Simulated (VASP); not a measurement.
# TiZn (P4mm) in VASP: notebook

The runs below take TiZn through single point, with r2SCAN.

All numbers are computed with VASP 6.6.1; they aren't measurements. Logs are shortened: lines on timing, memory, paths and dates and some standing lists are left out, and cuts for length are marked.

## (1) The cell of the first run

The structure is tetragonal, space group P4mm (No. 99). The conventional cell has a = 3.082 Å, b = 3.082 Å, c = 3.082 Å, α = 90.00°, β = 90.00°, γ = 90.00°. Ti (site symmetry 4mm) is surrounded by 8 Zn at 2.54 to 2.81 Å. Zn (site symmetry 4mm) has 8 Ti at 2.54 to 2.81 Å as nearest neighbours.

The cell comes from a database or a generator and needn't be the stable form of this composition.

## (2) Single point, r2SCAN (mode 5 frozen in at -0.134 Å, equal normal strain along x, y and z -0.0125)

File POSCAR:

```
TiZn
1.0
    3.0824143819      0.0000000000      0.0000000000
    0.0000000000      3.0824143819      0.0000000000
    0.0000000000      0.0000000000      3.0824143819
Ti Zn
1 1
Direct
    0.5000000000      0.4570709893      0.5000000000
    0.0000000000      0.0314298402      0.0000000000
```

File INCAR.step1:

```
PREC = Accurate
ENCUT = 520
ISMEAR = 0
SIGMA = 0.15
LREAL = False
LASPH = True
NELM = 100
NBANDS = 19
GGA = PE
ALGO = Normal
EDIFF = 1E-4
LWAVE = True
LCHARG = False
```

File INCAR.step2:

```
PREC = Accurate
ENCUT = 520
EDIFF = 1E-6
ISMEAR = 0
SIGMA = 0.15
LREAL = False
LASPH = True
NELM = 100
ALGO = Normal
ISIF = 2
LWAVE = False
LCHARG = False
METAGGA = R2SCAN
LMIXTAU = True
NBANDS = 19
ISTART = 1
```

File KPOINTS:

```
Automatic mesh
0
Gamma
  14 14 14
```

Potentials or basis: VASP PAW PBE potentials, release 64 (Ti_sv, Zn).

The run is started by

```sh
$ cat potpaw_PBE.64/Ti_sv/POTCAR potpaw_PBE.64/Zn/POTCAR > POTCAR
$ cp INCAR.step1 INCAR
$ mpirun -np 1 vasp_std > vasp.out
$ cp INCAR.step2 INCAR
$ mpirun -np 1 vasp_std > vasp.out
```

OUTCAR:

```text
PREC = Accurate
   ENCUT = 520
   EDIFF = 1E-6
   ISMEAR = 0
   LREAL = False
   LASPH = True
   NELM = 100
   ISIF = 2
   METAGGA = R2SCAN
   ISTART = 1

 ion  position               nearest neighbor table
   1  0.500  0.457  0.500-   2 2.54   2 2.54   2 2.54   2 2.54   2 2.81   2 2.81   2 2.81   2 2.81

   2  0.000  0.031  0.000-   1 2.54   1 2.54   1 2.54   1 2.54   1 2.81   1 2.81   1 2.81   1 2.81

  LATTYP: Found a simple cubic cell.
 ALAT       =     3.0824143819

  Lattice vectors:

 A1 = (   3.0824143819,   0.0000000000,   0.0000000000)
 A2 = (   0.0000000000,   3.0824143819,   0.0000000000)
 A3 = (   0.0000000000,   0.0000000000,   3.0824143819)

Analysis of symmetry for initial positions (statically):
=====================================================================
 Subroutine PRICEL returns:
 Original cell was already a primitive cell.

 Routine SETGRP: Setting up the symmetry group for a
 simple cubic supercell.

 Subroutine GETGRP returns: Found  8 space group operations
 (whereof  8 operations were pure point group operations)
 out of a pool of 48 trial point group operations.

The static configuration has the point symmetry C_4v.

Analysis of symmetry for dynamics (positions and initial velocities):
=====================================================================
 Subroutine PRICEL returns:
 Original cell was already a primitive cell.

 Routine SETGRP: Setting up the symmetry group for a
 simple cubic supercell.

 Subroutine GETGRP returns: Found  8 space group operations
 (whereof  8 operations were pure point group operations)
 out of a pool of 48 trial point group operations.

The dynamic configuration has the point symmetry C_4v.

 Subroutine INISYM returns: Found  8 space group operations
 (whereof  8 operations are pure point group operations),
 and found     1 'primitive' translations

----------------------------------------------------------------------------------------

                                     Primitive cell

  volume of cell :      29.2869

  direct lattice vectors                    reciprocal lattice vectors
     3.082414382  0.000000000  0.000000000     0.324421014  0.000000000  0.000000000
     0.000000000  3.082414382  0.000000000     0.000000000  0.324421014  0.000000000
     0.000000000  0.000000000  3.082414382     0.000000000  0.000000000  0.324421014

  length of vectors
     3.082414382  3.082414382  3.082414382     0.324421014  0.324421014  0.324421014

  position of ions in fractional coordinates (direct lattice)
     0.500000000  0.457070989  0.500000000
     0.000000000  0.031429840  0.000000000

  ion indices of the primitive-cell ions
   primitive index   ion index
                 1           1
                 2           2

----------------------------------------------------------------------------------------

 KPOINTS: Automatic mesh

Automatic generation of k-mesh.
 Grid dimensions read from file:
 generate k-points for:   14   14   14

 Generating k-lattice:

  Cartesian coordinates                     Fractional coordinates (reciprocal lattice)
     0.023172930  0.000000000  0.000000000     0.071428571  0.000000000  0.000000000
     0.000000000  0.023172930  0.000000000     0.000000000  0.071428571  0.000000000
     0.000000000  0.000000000  0.023172930     0.000000000  0.000000000  0.071428571

  Length of vectors
     0.023172930  0.023172930  0.023172930

  Shift w.r.t. Gamma in fractional coordinates (k-lattice)
     0.000000000  0.000000000  0.000000000

 Subroutine IBZKPT returns following result:
 ===========================================

 Found    288 irreducible k-points:

 Following reciprocal coordinates:
            Coordinates               Weight
  0.000000  0.000000  0.000000      1.000000
  0.071429  0.000000  0.000000      4.000000
  0.000000  0.071429  0.000000      2.000000
  0.142857  0.000000  0.000000      4.000000
  0.000000  0.142857  0.000000      2.000000
  0.214286  0.000000  0.000000      4.000000
[... 16 lines left out ...]
  0.071429  0.000000  0.214286      8.000000
  0.285714  0.071429  0.000000      8.000000
 [... further k-points ...]
   k-points           NKPTS =    288   k-points in BZ     NKDIM =    288   number of bands    NBANDS=     19
   number of dos      NEDOS =    301   number of ions     NIONS =      2
   total plane-waves  NPLWV =  13824
   dimension x,y,z NGX =    24 NGY =   24 NGZ =   24
   dimension x,y,z NGXF=    48 NGYF=   48 NGZF=   48
   ions per type =               1   1
   NGX,Y,Z   is equivalent  to a cutoff of  12.94, 12.94, 12.94 a.u.
   NGXF,Y,Z  is equivalent  to a cutoff of  25.89, 25.89, 25.89 a.u.
 SYSTEM =  unknown system
   PREC   = accura    normal or accurate (medium, high low for compatibility)
   ISTART =      1    job   : 0-new  1-cont  2-samecut
   ICHARG =      0    charge: 1-file 2-atom 10-const
   ISPIN  =      1    spin polarized calculation?
   LNONCOLLINEAR =      F non collinear calculations
   LSORBIT =      F    spin-orbit coupling
   LASPH  =      T    aspherical Exc in radial PAW
   ENCUT  =  520.0 eV  38.22 Ry    6.18 a.u.   5.73  5.73  5.73*2*pi/ulx,y,z
   NELM   =    100;   NELMIN=  2; NELMDL=  0     # of ELM steps
   EDIFF  = 0.1E-05   stopping-criterion for ELM
   LREAL  =      F    real-space projection
   EDIFFG = 0.1E-04   stopping-criterion for IOM
   NSW    =      0    number of steps for IOM
   IBRION =     -1    ionic relax: 0-MD 1-quasi-New 2-CG
   NFREE  =      0    steps in history (QN), initial steepest desc. (CG)
   ISIF   =      2    stress and relaxation
   ISYM   =      2    0-nonsym 1-usesym 2-fastsym
   POTIM  = 0.5000    time-step for ionic-motion
   TEBEG  =    0.0;   TEEND  =   0.0 temperature during run
   PSTRESS=    0.0 pullay stress
   NELECT =      24.0000    total number of electrons
   NUPDOWN=      -1.0000    fix difference up-down
   EMIN   =  10.00;   EMAX   =-10.00  energy-range for DOS
   EFERMI =   0.00;   METHOD = LEGACY
   ISMEAR =     0;   SIGMA  =   0.15  broadening in eV -4-tet -1-fermi 0-gaus
   EFERMI_NEDOS =   21; number of points for ismear=-14 and -15
   IALGO  =     38    algorithm
   IMIX   =      4    mixing-type and parameters
     AMIX     =   0.40;   BMIX     =  1.00
     AMIX_MAG =   1.60;   BMIX_MAG =  1.00
  volume/ion in A,a.u.               =      14.64        98.82
  Fermi-wavevector in a.u.,A,eV,Ry     =   1.531984  2.895030 31.932532  2.346975
  Thomas-Fermi vector in A             =   2.639253
   LORBIT       =      0    0 simple, 1 ext, 2 COOP (PROOUT), +10 PAW based schemes
   METAGGA = R2SCAN    functional components
   LHFCALC =     F    Hartree Fock is set to
   AEXX    =    0.0000 exact exchange contribution
   IVDW    =     0    specifies the selected vdW correction
   LEPSILON=     F    determine dielectric tensor
   LRPA    =     F    only Hartree local field effects (RPA)
 non-spin polarized calculation
 Gauss-broadening in eV      SIGMA  =   0.15
  energy-cutoff  :      520.00
  volume of cell :       29.29
 maximum number of plane-waves:       840
 NGX is ok and might be reduce to    24
   NGX = 11   NGY = 11   NGZ = 11

 number of electron      24.0000002 magnetization

 Free energy of the ion-electron system (eV)
  ---------------------------------------------------
  ext. energy  EPLUGINS =         0.00000000
  ---------------------------------------------------
  free energy    TOTEN  =       -22.13171291 eV

  energy without entropy =      -22.12687310  energy(sigma->0) =      -22.12929300

 E-fermi :   6.6119     XC(G=0): -13.1470

 val. band max:        6.5959137617   @ k =   0.5000   0.2857   0.0000
 cond. band min:       6.6170894962   @ k =   0.5000   0.5000   0.0714
 fundamental gap:      0.0211757345
 Fermi energy:         6.6119256135

 k-point     1 :       0.0000    0.0000    0.0000
  band No.  band energies     occupation
      1     -52.6471      2.00000
      2     -27.7638      2.00000
      3     -27.7589      2.00000
      4     -27.7589      2.00000
      5      -2.6163      2.00000
      6      -1.3906      2.00000
[... 11 lines left out ...]
     18      13.8986      0.00000
     19      19.6207      0.00000

 k-point     2 :       0.0714    0.0000    0.0000
  band No.  band energies     occupation
      1     -52.6460      2.00000
      2     -27.7712      2.00000
      3     -27.7628      2.00000
      4     -27.7580      2.00000
      5      -2.5216      2.00000
      6      -1.3727      2.00000
[... 11 lines left out ...]
     18      14.1207      0.00000
     19      19.5779      0.00000

 k-point     3 :       0.0000    0.0714    0.0000
  band No.  band energies     occupation
      1     -52.6460      2.00000
      2     -27.7758      2.00000
      3     -27.7580      2.00000
      4     -27.7580      2.00000
      5      -2.5226      2.00000
      6      -1.3815      2.00000
[... 11 lines left out ...]
     18      13.7884      0.00000
     19      19.7667      0.00000

 k-point     4 :       0.1429    0.0000    0.0000
  band No.  band energies     occupation
      1     -52.6428      2.00000
      2     -27.8050      2.00000
      3     -27.7600      2.00000
      4     -27.7553      2.00000
      5      -2.2444      2.00000
      6      -1.3308      2.00000
[... 11 lines left out ...]
     18      14.6682      0.00000
     19      19.3834      0.00000

 k-point     5 :       0.0000    0.1429    0.0000
  band No.  band energies     occupation
      1     -52.6428      2.00000
      2     -27.8092      2.00000
      3     -27.7553      2.00000
      4     -27.7553      2.00000
      5      -2.2486      2.00000
      6      -1.3559      2.00000
[... 11 lines left out ...]
     18      14.3884      0.00000
     19      19.5573      0.00000
[... 334 lines left out ...]
      2     -27.8525      2.00000
      3     -27.7676      2.00000
      4     -27.7504      2.00000
      5      -1.7426      2.00000
      6      -1.2758      2.00000
[... 11 lines left out ...]
     18      15.4395      0.00000
     19      19.4442      0.00000

 k-point    22 :       0.0000    0.2143    0.0714
  band No.  band energies     occupation
      1     -52.6371      2.00000
      2     -27.8560      2.00000
      3     -27.7631      2.00000
      4     -27.7504      2.00000
      5      -1.7509      2.00000
      6      -1.3028      2.00000
[... 11 lines left out ...]
     18      15.3960      0.00000
     19      19.4982      0.00000

 k-point    23 :       0.0714    0.0000    0.2143
  band No.  band energies     occupation
      1     -52.6370      2.00000
      2     -27.8525      2.00000
      3     -27.7632      2.00000
      4     -27.7550      2.00000
      5      -1.7413      2.00000
      6      -1.2746      2.00000
[... 11 lines left out ...]
     18      15.5924      0.00000
     19      19.2840      0.00000

 k-point    24 :       0.2857    0.0714    0.0000
  band No.  band energies     occupation
      1     -52.6319      2.00000
      2     -27.9059      2.00000
      3     -27.7630      2.00000
      4     -27.7460      2.00000
      5      -1.3778      2.00000
      6      -1.2318      2.00000
[... 11 lines left out ...]
     18      16.4499      0.00000
     19      19.1534      0.00000

 [... further k-points ...]

------------------------ aborting loop because EDIFF is reached ----------------------------------------

  FORCE on cell =-STRESS in cart. coord.  units (eV):
  Direction    XX          YY          ZZ          XY          YZ          ZX
  --------------------------------------------------------------------------------------
  -------------------------------------------------------------------------------------
  Total        1.6449986      1.1959174      1.6449986      0.0000000      0.0000000     -0.0000000
  in kB       89.9918246     65.4242429     89.9918246      0.0000000      0.0000000     -0.0000000
  external PRESSURE =      81.8026307 kB  Pullay stress =       0.0000000 kB

 VOLUME and BASIS-vectors are now :
 -----------------------------------------------------------------------------
  energy-cutoff  :      520.00
  volume of cell :       29.29
      direct lattice vectors                 reciprocal lattice vectors
     3.082414382  0.000000000  0.000000000     0.324421014  0.000000000  0.000000000
     0.000000000  3.082414382  0.000000000     0.000000000  0.324421014  0.000000000
     0.000000000  0.000000000  3.082414382     0.000000000  0.000000000  0.324421014

 POSITION                                       TOTAL-FORCE (eV/Angst)
 -----------------------------------------------------------------------------------
      1.54121      1.40888      1.54121        -0.000000      1.506139      0.000000
      0.00000      0.09688      0.00000         0.000000     -1.506139     -0.000000
 -----------------------------------------------------------------------------------
    total drift:                                0.000000      0.002631     -0.000002

  FREE ENERGIE OF THE ION-ELECTRON SYSTEM (eV)
  ---------------------------------------------------
  free  energy   TOTEN  =       -22.1317129103 eV

  energy  without entropy=      -22.1268730982  energy(sigma->0) =      -22.12929300
```

Run time: 1.9 min. Hardware: 1 thread of Intel Xeon 6975P-C (Granite Rapids), shared host; peak memory 0.28 GiB.

Results:

* Free energy: -22.1317 eV
* Pressure: 8.2 GPa
* Largest force: 1.506 eV/Å
* Band gap on the k mesh: none (metal or under the smearing width)

Forces on the atoms (eV/Å):
```
Ti   0.000  1.506  0.000
Zn   0.000 -1.506  0.000
```

Levels at points of the mesh, in eV from the Fermi level:
| k point | band 9 | band 10 | band 11 | band 12 | band 13 | band 14 | band 15 | band 16 |
| --- | --- | --- | --- | --- | --- | --- | --- | --- |
| (0.00, 0.00, 0.00) | -7.37 | -7.37 | -0.82 | -0.66 | 2.50 | 2.50 | 2.54 | 6.95 |
| (0.50, 0.00, 0.00) | -7.34 | -4.89 | -4.65 | -0.48 | 0.72 | 0.86 | 2.56 | 3.64 |
| (0.00, 0.50, 0.00) | -7.35 | -5.01 | -4.55 | -0.49 | 0.75 | 0.75 | 2.53 | 3.70 |
| (0.50, 0.50, 0.00) | -7.13 | -3.93 | -1.14 | -0.95 | -0.03 | 1.67 | 1.74 | 3.14 |
| (0.50, 0.00, 0.50) | -7.14 | -4.07 | -0.97 | -0.97 | -0.29 | 1.71 | 1.71 | 3.15 |
| (0.50, 0.50, 0.50) | -7.12 | -2.62 | -2.52 | -2.52 | 2.53 | 3.21 | 3.22 | 5.81 |

Caveat: the PAW data sets were made with another functional, which shifts forces and pressure a little.

## (3) Single point, r2SCAN (mode 5 frozen in at +0.000 Å, equal normal strain along x, y and z -0.0250)

File POSCAR:

```
TiZn
1.0
    3.0433964784      0.0000000000      0.0000000000
    0.0000000000      3.0433964784      0.0000000000
    0.0000000000      0.0000000000      3.0433964784
Ti Zn
1 1
Direct
    0.5000000000      0.5000000000      0.5000000000
    0.0000000000      0.0000000000      0.0000000000
```

File INCAR.step1:

```
SYSTEM = TiZn
  PREC = Accurate
  ENCUT = 520
  ISMEAR = 0
  SIGMA = 0.15
  LREAL = .False.
  LASPH = .True.
  NELM = 100
  NBANDS = 19
  GGA = PE
  ALGO = Normal
  EDIFF = 1E-4
  LWAVE = .True.
  LCHARG = .False.
```

File INCAR.step2:

```
SYSTEM = TiZn
  PREC = Accurate
  ENCUT = 520
  EDIFF = 1E-7
  ISMEAR = 0
  SIGMA = 0.15
  LREAL = .False.
  LASPH = .True.
  NELM = 100
  ALGO = Normal
  ISIF = 2
  LWAVE = .False.
  LCHARG = .False.
  METAGGA = R2SCAN
  LMIXTAU = .True.
  NBANDS = 19
  ISTART = 1
```

File KPOINTS:

```
Automatic mesh
0
Gamma
  14 14 14
  0 0 0
```

Potentials or basis: VASP PAW PBE potentials, release 64 (Ti_sv, Zn).

The run is started by

```sh
$ cat potpaw_PBE.64/Ti_sv/POTCAR potpaw_PBE.64/Zn/POTCAR > POTCAR
$ cp INCAR.step1 INCAR
$ mpirun -np 1 vasp_std > vasp.out
$ cp INCAR.step2 INCAR
$ mpirun -np 1 vasp_std > vasp.out
```

It took 62 s on 1 thread of Intel Xeon 6975P-C (Granite Rapids), shared host; peak memory 0.19 GiB.

Results (log left out):

```
Free energy            : -22.2432 eV
Pressure               : 11.9 GPa
Band gap on the k mesh : none (metal or under the smearing width)
```

Levels at points of the mesh, in eV from the Fermi level:
```
           k point  band 9  band 10  band 11  band 12  band 13  band 14  band 15  band 16
(0.00, 0.00, 0.00)   -7.37    -7.37    -0.68    -0.68     2.68     2.68     2.68     7.15
(0.50, 0.00, 0.00)   -7.31    -4.87    -4.76    -0.54     0.78     0.78     2.66     3.86
(0.50, 0.50, 0.00)   -7.10    -4.03    -0.92    -0.92    -0.23     1.83     1.83     3.33
(0.50, 0.50, 0.50)   -7.09    -2.66    -2.66    -2.66     2.76     3.41     3.41     6.31
```

Caveat: the PAW data sets were made with another functional, which shifts forces and pressure a little.
